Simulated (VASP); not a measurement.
# Rb4Sn2Au7 (R-3m) in VASP: further runs, part 2 of 2

VASP 6.6.1.

## (3) Single point, r2SCAN

This run uses another cell than the first one, of 30.45 Å³/atom.

Input file POSCAR:

```
Rb4Sn2Au7
1.0
    3.4283969806      1.9793859196      9.7222178300
   -3.4283969806      1.9793859196      9.7222178300
    0.0000000000     -3.9587718393      9.7222178300
Rb Sn Au
4 2 7
Direct
    0.8120908696      0.8120908696      0.8120908696
    0.1879091304      0.1879091304      0.1879091304
    0.6841656099      0.6841656099      0.6841656099
    0.3158343901      0.3158343901      0.3158343901
    0.4501008434      0.4501008434      0.4501008434
    0.5498991566      0.5498991566      0.5498991566
    0.0000000000      0.0000000000      0.0000000000
    0.7875209691      0.1930982668      0.7875209691
    0.7875209691      0.7875209691      0.1930982668
    0.1930982668      0.7875209691      0.7875209691
    0.2124790309      0.8069017332      0.2124790309
    0.8069017332      0.2124790309      0.2124790309
    0.2124790309      0.2124790309      0.8069017332
```

Input file INCAR.step1:

```
PREC = Accurate
ENCUT = 550
ISMEAR = -1
SIGMA = 0.1
LREAL = F
LASPH = T
NELM = 120
NBANDS = 82
GGA = PE
ALGO = Normal
EDIFF = 1E-5
LWAVE = T
LCHARG = F
GGA_COMPAT = F
KPAR = 4
```

Input file INCAR.step2:

```
PREC = Accurate
ENCUT = 550
EDIFF = 1E-6
ISMEAR = -1
SIGMA = 0.1
LREAL = F
LASPH = T
NELM = 120
ALGO = Normal
ISIF = 2
LWAVE = F
LCHARG = F
METAGGA = R2SCAN
LMIXTAU = T
NBANDS = 82
ISTART = 1
GGA_COMPAT = F
KPAR = 4
```

Input file KPOINTS:

```
regular mesh
0
Gamma
  6 6 6
```

Potentials or basis: VASP PAW PBE potentials, release 64 (Rb_sv, Sn_d, Au).

On the command line:

```console
cat potpaw_PBE.64/Rb_sv/POTCAR potpaw_PBE.64/Sn_d/POTCAR potpaw_PBE.64/Au/POTCAR > POTCAR
cp INCAR.step1 INCAR
mpirun -np 4 vasp_std > vasp.out
cp INCAR.step2 INCAR
mpirun -np 4 vasp_std > vasp.out
```

OUTCAR:

```text
PREC = Accurate
   ENCUT = 550
   EDIFF = 1E-6
   ISMEAR = -1
   LREAL = F
   LASPH = T
   NELM = 120
   ISIF = 2
   METAGGA = R2SCAN
   ISTART = 1

 ion  position               nearest neighbor table
   1  0.812  0.812  0.812-   8 3.60  10 3.60   9 3.60   3 3.73  12 3.98  11 3.98  11 3.98  12 3.98
                            13 3.98  13 3.98   5 4.05   5 4.05   5 4.05   2 4.15   2 4.15   2 4.15
   2  0.188  0.188  0.188-  11 3.60  12 3.60  13 3.60   4 3.73   8 3.98  10 3.98   8 3.98  10 3.98
[... 2290 lines left out ...]
  energy-cutoff  :      550.00
  volume of cell :      395.86
      direct lattice vectors                 reciprocal lattice vectors
     3.428396981  1.979385920  9.722217830     0.145840754  0.084201198  0.034285730
    -3.428396981  1.979385920  9.722217830    -0.145840754  0.084201198  0.034285730
     0.000000000 -3.958771839  9.722217830     0.000000000 -0.168402397  0.034285730

 POSITION                                       TOTAL-FORCE (eV/Angst)
 -----------------------------------------------------------------------------------
      0.00000     -0.00000     23.68597         0.000000      0.000000     -0.000620
      0.00000     -0.00000      5.48068         0.000000     -0.000000      0.000620
      0.00000     -0.00000     19.95482         0.000000     -0.000000      0.000976
      0.00000     -0.00000      9.21183         0.000000      0.000000     -0.000976
      0.00000     -0.00000     13.12794         0.000000     -0.000000      0.016537
      0.00000     -0.00000     16.03872         0.000000      0.000000     -0.016537
      0.00000      0.00000      0.00000         0.000000      0.000000      0.000000
      2.03792     -1.17659     17.19024        -0.005092      0.002940     -0.001168
      0.00000      2.35318     17.19024         0.000000     -0.005879     -0.001168
     -2.03792     -1.17659     17.19024         0.005092      0.002940     -0.001168
     -2.03792      1.17659     11.97641         0.005092     -0.002940      0.001168
      2.03792      1.17659     11.97641        -0.005092     -0.002940      0.001168
      0.00000     -2.35318     11.97641         0.000000      0.005879      0.001168
 -----------------------------------------------------------------------------------
    total drift:                                0.000000     -0.000000     -0.000000

  FREE ENERGIE OF THE ION-ELECTRON SYSTEM (eV)
  ---------------------------------------------------
  free  energy   TOTEN  =      -464.4845897321 eV

  energy  without entropy=     -464.3723347366  energy(sigma->0) =     -464.42846223
```

Run time: 61 min. Hardware: 4 MPI ranks of Intel Xeon Platinum 8259CL at 2.50GHz (Skylake/Cascade Lake), shared host; peak memory 1.7 GiB.

Results:

```yaml
Free_energy: -464.4846 eV
Pressure: 0.1 GPa
Largest_force: 0.017 eV/Å
Band_gap_on_the_k_mesh: zero (an odd number of electrons rules out a gap without spin polarisation)
```

Forces on the atoms (eV/Å):
```
Rb   0.000  0.000 -0.001
Rb   0.000  0.000  0.001
Rb   0.000  0.000  0.001
Rb   0.000  0.000 -0.001
Sn   0.000  0.000  0.017
Sn   0.000  0.000 -0.017
Au   0.000  0.000  0.000
Au  -0.005  0.003 -0.001
Au   0.000 -0.006 -0.001
Au   0.005  0.003 -0.001
Au   0.005 -0.003  0.001
Au  -0.005 -0.003  0.001
Au   0.000  0.006  0.001
```

Caveat: the PAW data sets were made with another functional, which shifts forces and pressure a little; spin-orbit coupling is left out, which moves the levels of the heavy elements.

## (4) Single point, r2SCAN

This run uses another cell than the first one, of 29.84 Å³/atom.

Input file POSCAR:

```
Rb4Sn2Au7
1.0
    3.4053869107      1.9661010496      9.6569660800
   -3.4053869107      1.9661010496      9.6569660800
    0.0000000000     -3.9322020992      9.6569660800
Rb Sn Au
4 2 7
Direct
    0.8119846834      0.8119846834      0.8119846834
    0.1880153166      0.1880153166      0.1880153166
    0.6842647849      0.6842647849      0.6842647849
    0.3157352151      0.3157352151      0.3157352151
    0.4505671269      0.4505671269      0.4505671269
    0.5494328731      0.5494328731      0.5494328731
    0.0000000000      0.0000000000      0.0000000000
    0.7871043546      0.1937482434      0.7871043546
    0.7871043546      0.7871043546      0.1937482434
    0.1937482434      0.7871043546      0.7871043546
    0.2128956454      0.8062517566      0.2128956454
    0.8062517566      0.2128956454      0.2128956454
    0.2128956454      0.2128956454      0.8062517566
```

Input file INCAR.step1:

```
SYSTEM = Rb4Sn2Au7
PREC = Accurate
ENCUT = 550
ISMEAR = -1
SIGMA = 0.1
LREAL = .False.
LASPH = .True.
NELM = 120
NBANDS = 82
GGA = PE
ALGO = Normal
EDIFF = 1E-5
LWAVE = .True.
LCHARG = .False.
GGA_COMPAT = .False.
KPAR = 4
```

Input file INCAR.step2:

```
SYSTEM = Rb4Sn2Au7
PREC = Accurate
ENCUT = 550
EDIFF = 1E-6
ISMEAR = -1
SIGMA = 0.1
LREAL = .False.
LASPH = .True.
NELM = 120
ALGO = Normal
ISIF = 2
LWAVE = .False.
LCHARG = .True.
METAGGA = R2SCAN
LMIXTAU = .True.
LVHAR = .True.
NBANDS = 82
ISTART = 1
GGA_COMPAT = .False.
KPAR = 4
```

Input file KPOINTS:

```
Automatic mesh
0
Gamma
  6 6 6
  0 0 0
```

On the command line:

```console
cat potpaw_PBE.64/Rb_sv/POTCAR potpaw_PBE.64/Sn_d/POTCAR potpaw_PBE.64/Au/POTCAR > POTCAR
cp INCAR.step1 INCAR
mpirun -np 4 vasp_std > vasp.out
cp INCAR.step2 INCAR
mpirun -np 4 vasp_std > vasp.out
```

Run time: 69 min. Hardware: 4 MPI ranks of Intel Xeon Platinum 8259CL at 2.50GHz (Skylake/Cascade Lake), shared host; peak memory 1.7 GiB.

It converged, with:

| Property | Result |
| --- | --- |
| Free energy | -464.4589 eV |
| Pressure | 0.9 GPa |
| Largest force | 0.009 eV/Å |
| Band gap on the k mesh | zero (an odd number of electrons rules out a gap without spin polarisation) |

Forces on the atoms (eV/Å):
```
Rb   0.000  0.000 -0.007
Rb   0.000  0.000  0.007
Rb   0.000  0.000  0.007
Rb   0.000  0.000 -0.007
Sn   0.000  0.000  0.009
Sn   0.000  0.000 -0.009
Au   0.000  0.000  0.000
Au  -0.006  0.003  0.003
Au   0.000 -0.007  0.003
Au   0.006  0.003  0.003
Au   0.006 -0.003 -0.003
Au  -0.006 -0.003 -0.003
Au   0.000  0.007 -0.003
```

Levels at points of the mesh, in eV from the Fermi level:
| k point | band 67 | band 68 | band 69 | band 70 | band 71 | band 72 | band 73 | band 74 | band 75 | band 76 |
| --- | --- | --- | --- | --- | --- | --- | --- | --- | --- | --- |
| (0.00, 0.00, 0.00) | -2.11 | -1.63 | -1.59 | -1.59 | -0.34 | -0.26 | -0.26 | 0.91 | 1.06 | 1.06 |
| (0.50, 0.00, 0.00) | -2.63 | -2.25 | -2.11 | -0.58 | 0.50 | 0.94 | 1.54 | 1.60 | 1.93 | 1.96 |
| (0.50, 0.50, 0.00) | -2.05 | -1.98 | -1.77 | -1.56 | -0.17 | 0.01 | 0.61 | 1.54 | 2.65 | 2.93 |
| (0.50, 0.50, 0.50) | -2.04 | -1.75 | -1.75 | -1.70 | -0.26 | 0.22 | 0.22 | 0.81 | 0.81 | 1.42 |

Caveat: the PAW data sets were made with another functional, which shifts forces and pressure a little; spin-orbit coupling is left out, which moves the levels of the heavy elements.

## (5) Single point, r2SCAN

This run uses another cell than the first one, of 28.62 Å³/atom.

Input file POSCAR:

```
Rb4Sn2Au7
1.0
    3.3584100581      1.9389789511      9.5237495300
   -3.3584100581      1.9389789511      9.5237495300
    0.0000000000     -3.8779579022      9.5237495300
Rb Sn Au
4 2 7
Direct
    0.8116921895      0.8116921895      0.8116921895
    0.1883078105      0.1883078105      0.1883078105
    0.6848606204      0.6848606204      0.6848606204
    0.3151393796      0.3151393796      0.3151393796
    0.4513100307      0.4513100307      0.4513100307
    0.5486899693      0.5486899693      0.5486899693
    0.0000000000      0.0000000000      0.0000000000
    0.7863818638      0.1954969267      0.7863818638
    0.7863818638      0.7863818638      0.1954969267
    0.1954969267      0.7863818638      0.7863818638
    0.2136181362      0.8045030733      0.2136181362
    0.8045030733      0.2136181362      0.2136181362
    0.2136181362      0.2136181362      0.8045030733
```

Input file INCAR.step1:

```
SYSTEM = Rb4Sn2Au7
  PREC = Accurate
  ENCUT = 550
  ISMEAR = -1
  SIGMA = 0.1
  LREAL = .FALSE.
  LASPH = .TRUE.
  NELM = 120
  NBANDS = 82
  GGA = PE
  ALGO = Normal
  EDIFF = 1E-5
  LWAVE = .TRUE.
  LCHARG = .FALSE.
  GGA_COMPAT = .FALSE.
  KPAR = 4
```

Input file INCAR.step2:

```
SYSTEM = Rb4Sn2Au7
  PREC = Accurate
  ENCUT = 550
  EDIFF = 1E-6
  ISMEAR = -1
  SIGMA = 0.1
  LREAL = .FALSE.
  LASPH = .TRUE.
  NELM = 120
  ALGO = Normal
  ISIF = 2
  LWAVE = .FALSE.
  LCHARG = .FALSE.
  METAGGA = R2SCAN
  LMIXTAU = .TRUE.
  NBANDS = 82
  ISTART = 1
  GGA_COMPAT = .FALSE.
  KPAR = 4
```

Input file KPOINTS:

```
Automatic mesh
0
G
  6 6 6
  0 0 0
```

On the command line:

```console
cat potpaw_PBE.64/Rb_sv/POTCAR potpaw_PBE.64/Sn_d/POTCAR potpaw_PBE.64/Au/POTCAR > POTCAR
cp INCAR.step1 INCAR
mpirun -np 4 vasp_std > vasp.out
cp INCAR.step2 INCAR
mpirun -np 4 vasp_std > vasp.out
```

It took 1.6 h on 4 MPI ranks of AMD EPYC 7R43 (Zen 3), shared host; peak memory 1.6 GiB.

Results (log left out):

- Free energy: -464.2603 eV
- Pressure: 3.1 GPa
- Largest force: 0.023 eV/Å
- Band gap on the k mesh: zero (an odd number of electrons rules out a gap without spin polarisation)

Forces on the atoms (eV/Å):
```
Rb   0.000  0.000 -0.002
Rb   0.000  0.000  0.002
Rb   0.000  0.000  0.002
Rb   0.000  0.000 -0.002
Sn   0.000  0.000  0.023
Sn   0.000  0.000 -0.023
Au   0.000  0.000  0.000
Au  -0.003  0.002  0.000
Au   0.000 -0.004  0.000
Au   0.003  0.002  0.000
Au   0.003 -0.002  0.000
Au  -0.003 -0.002  0.000
Au   0.000  0.004  0.000
```

Stress tensor (GPa, compression positive):
```
3.00 0.00 0.00
0.00 3.00 0.00
0.00 0.00 3.34
```

Levels at points of the mesh, in eV from the Fermi level:
| k point | band 66 | band 67 | band 68 | band 69 | band 70 | band 71 | band 72 | band 73 | band 74 | band 75 |
| --- | --- | --- | --- | --- | --- | --- | --- | --- | --- | --- |
| (0.00, 0.00, 0.00) | -2.13 | -2.13 | -1.69 | -1.56 | -1.56 | -0.31 | -0.31 | -0.31 | 0.93 | 1.07 |
| (0.50, 0.00, 0.00) | -3.07 | -2.71 | -2.26 | -2.09 | -0.59 | 0.53 | 0.95 | 1.60 | 1.71 | 1.96 |
| (0.50, 0.50, 0.00) | -2.27 | -2.08 | -1.98 | -1.81 | -1.60 | -0.18 | 0.02 | 0.55 | 1.56 | 2.74 |
| (0.50, 0.50, 0.50) | -2.05 | -2.05 | -1.77 | -1.72 | -1.72 | -0.25 | 0.17 | 0.17 | 0.81 | 0.81 |

Caveat: the cell stands under pressure; the PAW data sets were made with another functional, which shifts forces and pressure a little; spin-orbit coupling is left out, which moves the levels of the heavy elements.

## (6) Single point, r2SCAN

This run uses another cell than the first one, of 30.45 Å³/atom.

Input file POSCAR:

```
Rb4Sn2Au7
1.0
    3.4283969811      1.9793859199      9.7222178286
   -3.4283969811      1.9793859199      9.7222178286
    0.0000000000     -3.9587718398      9.7222178286
Rb Sn Au
4 2 7
Direct
    0.8120808445      0.8120808445      0.8120808445
    0.1879191555      0.1879191555      0.1879191555
    0.6841786170      0.6841786170      0.6841786170
    0.3158213830      0.3158213830      0.3158213830
    0.4500635733      0.4500635733      0.4500635733
    0.5499364267      0.5499364267      0.5499364267
    0.0000000000      0.0000000000      0.0000000000
    0.7875218668      0.1931064359      0.7875218668
    0.7875218668      0.7875218668      0.1931064359
    0.1931064359      0.7875218668      0.7875218668
    0.2124781332      0.8068935641      0.2124781332
    0.8068935641      0.2124781332      0.2124781332
    0.2124781332      0.2124781332      0.8068935641
```

Input file INCAR.step1:

```
PREC     = Accurate       # precision mode
ENCUT    = 550            # plane-wave cutoff, eV
ISMEAR   = -1             # smearing method
SIGMA    = 0.1            # smearing width, eV
LREAL    = False          # projectors in reciprocal space
LASPH    = True           # aspherical terms in the spheres
NELM     = 120            # most SCF steps
NBANDS   = 82             # bands
GGA      = PE             # functional
ALGO     = Normal         # electronic algorithm
EDIFF    = 1E-5           # SCF threshold, eV
LWAVE    = True           # write WAVECAR
LCHARG   = False          # write CHGCAR
GGA_COMPAT= False        
KPAR     = 4
```

Input file INCAR.step2:

```
PREC     = Accurate       # precision mode
ENCUT    = 550            # plane-wave cutoff, eV
EDIFF    = 1E-6           # SCF threshold, eV
ISMEAR   = -1             # smearing method
SIGMA    = 0.1            # smearing width, eV
LREAL    = False          # projectors in reciprocal space
LASPH    = True           # aspherical terms in the spheres
NELM     = 120            # most SCF steps
ALGO     = Normal         # electronic algorithm
ISIF     = 2              # what is computed and relaxed
LWAVE    = False          # write WAVECAR
LCHARG   = True           # write CHGCAR
METAGGA  = R2SCAN         # meta-GGA
LMIXTAU  = True         
LVHAR    = True         
NBANDS   = 82             # bands
ISTART   = 1            
GGA_COMPAT= False        
KPAR     = 4
```

Input file KPOINTS:

```
regular mesh
0
Gamma
  5 5 5
```

Potentials or basis: VASP PAW PBE potentials, release 64 (Rb_sv, Sn_d, Au).

On the command line:

```console
cat potpaw_PBE.64/Rb_sv/POTCAR potpaw_PBE.64/Sn_d/POTCAR potpaw_PBE.64/Au/POTCAR > POTCAR
cp INCAR.step1 INCAR
mpirun -np 4 vasp_std > vasp.out
cp INCAR.step2 INCAR
mpirun -np 4 vasp_std > vasp.out
```

Run time: 20 min. Hardware: 4 MPI ranks of AMD EPYC 9R45 (Zen 5), shared host; peak memory 1.4 GiB.

Results (log left out):

* Free energy: -464.4944 eV
* Pressure: 0.1 GPa
* Largest force: 0.018 eV/Å
* Band gap on the k mesh: zero (an odd number of electrons rules out a gap without spin polarisation)

Forces on the atoms (eV/Å):
```
Rb   0.000  0.000 -0.001
Rb   0.000  0.000  0.001
Rb   0.000  0.000  0.000
Rb   0.000  0.000  0.000
Sn   0.000  0.000  0.018
Sn   0.000  0.000 -0.018
Au   0.000  0.000  0.000
Au  -0.004  0.002 -0.002
Au   0.000 -0.004 -0.002
Au   0.004  0.002 -0.002
Au   0.004 -0.002  0.002
Au  -0.004 -0.002  0.002
Au   0.000  0.004  0.002
```

Levels at points of the mesh, in eV from the Fermi level:
```
           k point  band 67  band 68  band 69  band 70  band 71  band 72  band 73  band 74  band 75  band 76
(0.00, 0.00, 0.00)    -2.10    -1.61    -1.61    -1.60    -0.34    -0.23    -0.23     0.89     1.05     1.05
```

Caveat: the PAW data sets were made with another functional, which shifts forces and pressure a little; spin-orbit coupling is left out, which moves the levels of the heavy elements.

## (7) Summary

```csv
cell,k mesh,gap on the mesh (eV),pressure (GPa),largest force (eV/Å)
"a = 10.355 Å, angles 38.1°, 13 atoms, atomic positions A",6 × 6 × 6,none,2.0,0.02
"a = 10.497 Å, angles 38.1°, 13 atoms, atomic positions B",6 × 6 × 6,none,0.1,0.02
"a = 10.427 Å, angles 38.1°, 13 atoms, atomic positions C",6 × 6 × 6,none,0.9,0.01
"a = 10.283 Å, angles 38.1°, 13 atoms, atomic positions D",6 × 6 × 6,none,3.1,0.02
"a = 10.497 Å, angles 38.1°, 13 atoms, atomic positions B",5 × 5 × 5,none,0.1,0.02
```

Alike in all rows: task single point; level r2SCAN; potentials or basis VASP PAW PBE potentials, release 64 (Rb_sv, Sn_d, Au); no spin polarisation; cutoff (eV) 550; smearing fermi-dirac 0.1 eV.

Caveats: the PAW data sets were made with another functional, which shifts forces and pressure a little; spin-orbit coupling is left out, which moves the levels of the heavy elements; the cell stands under pressure (at least some runs).

Absolute energies hang on the potentials; compare differences alone.
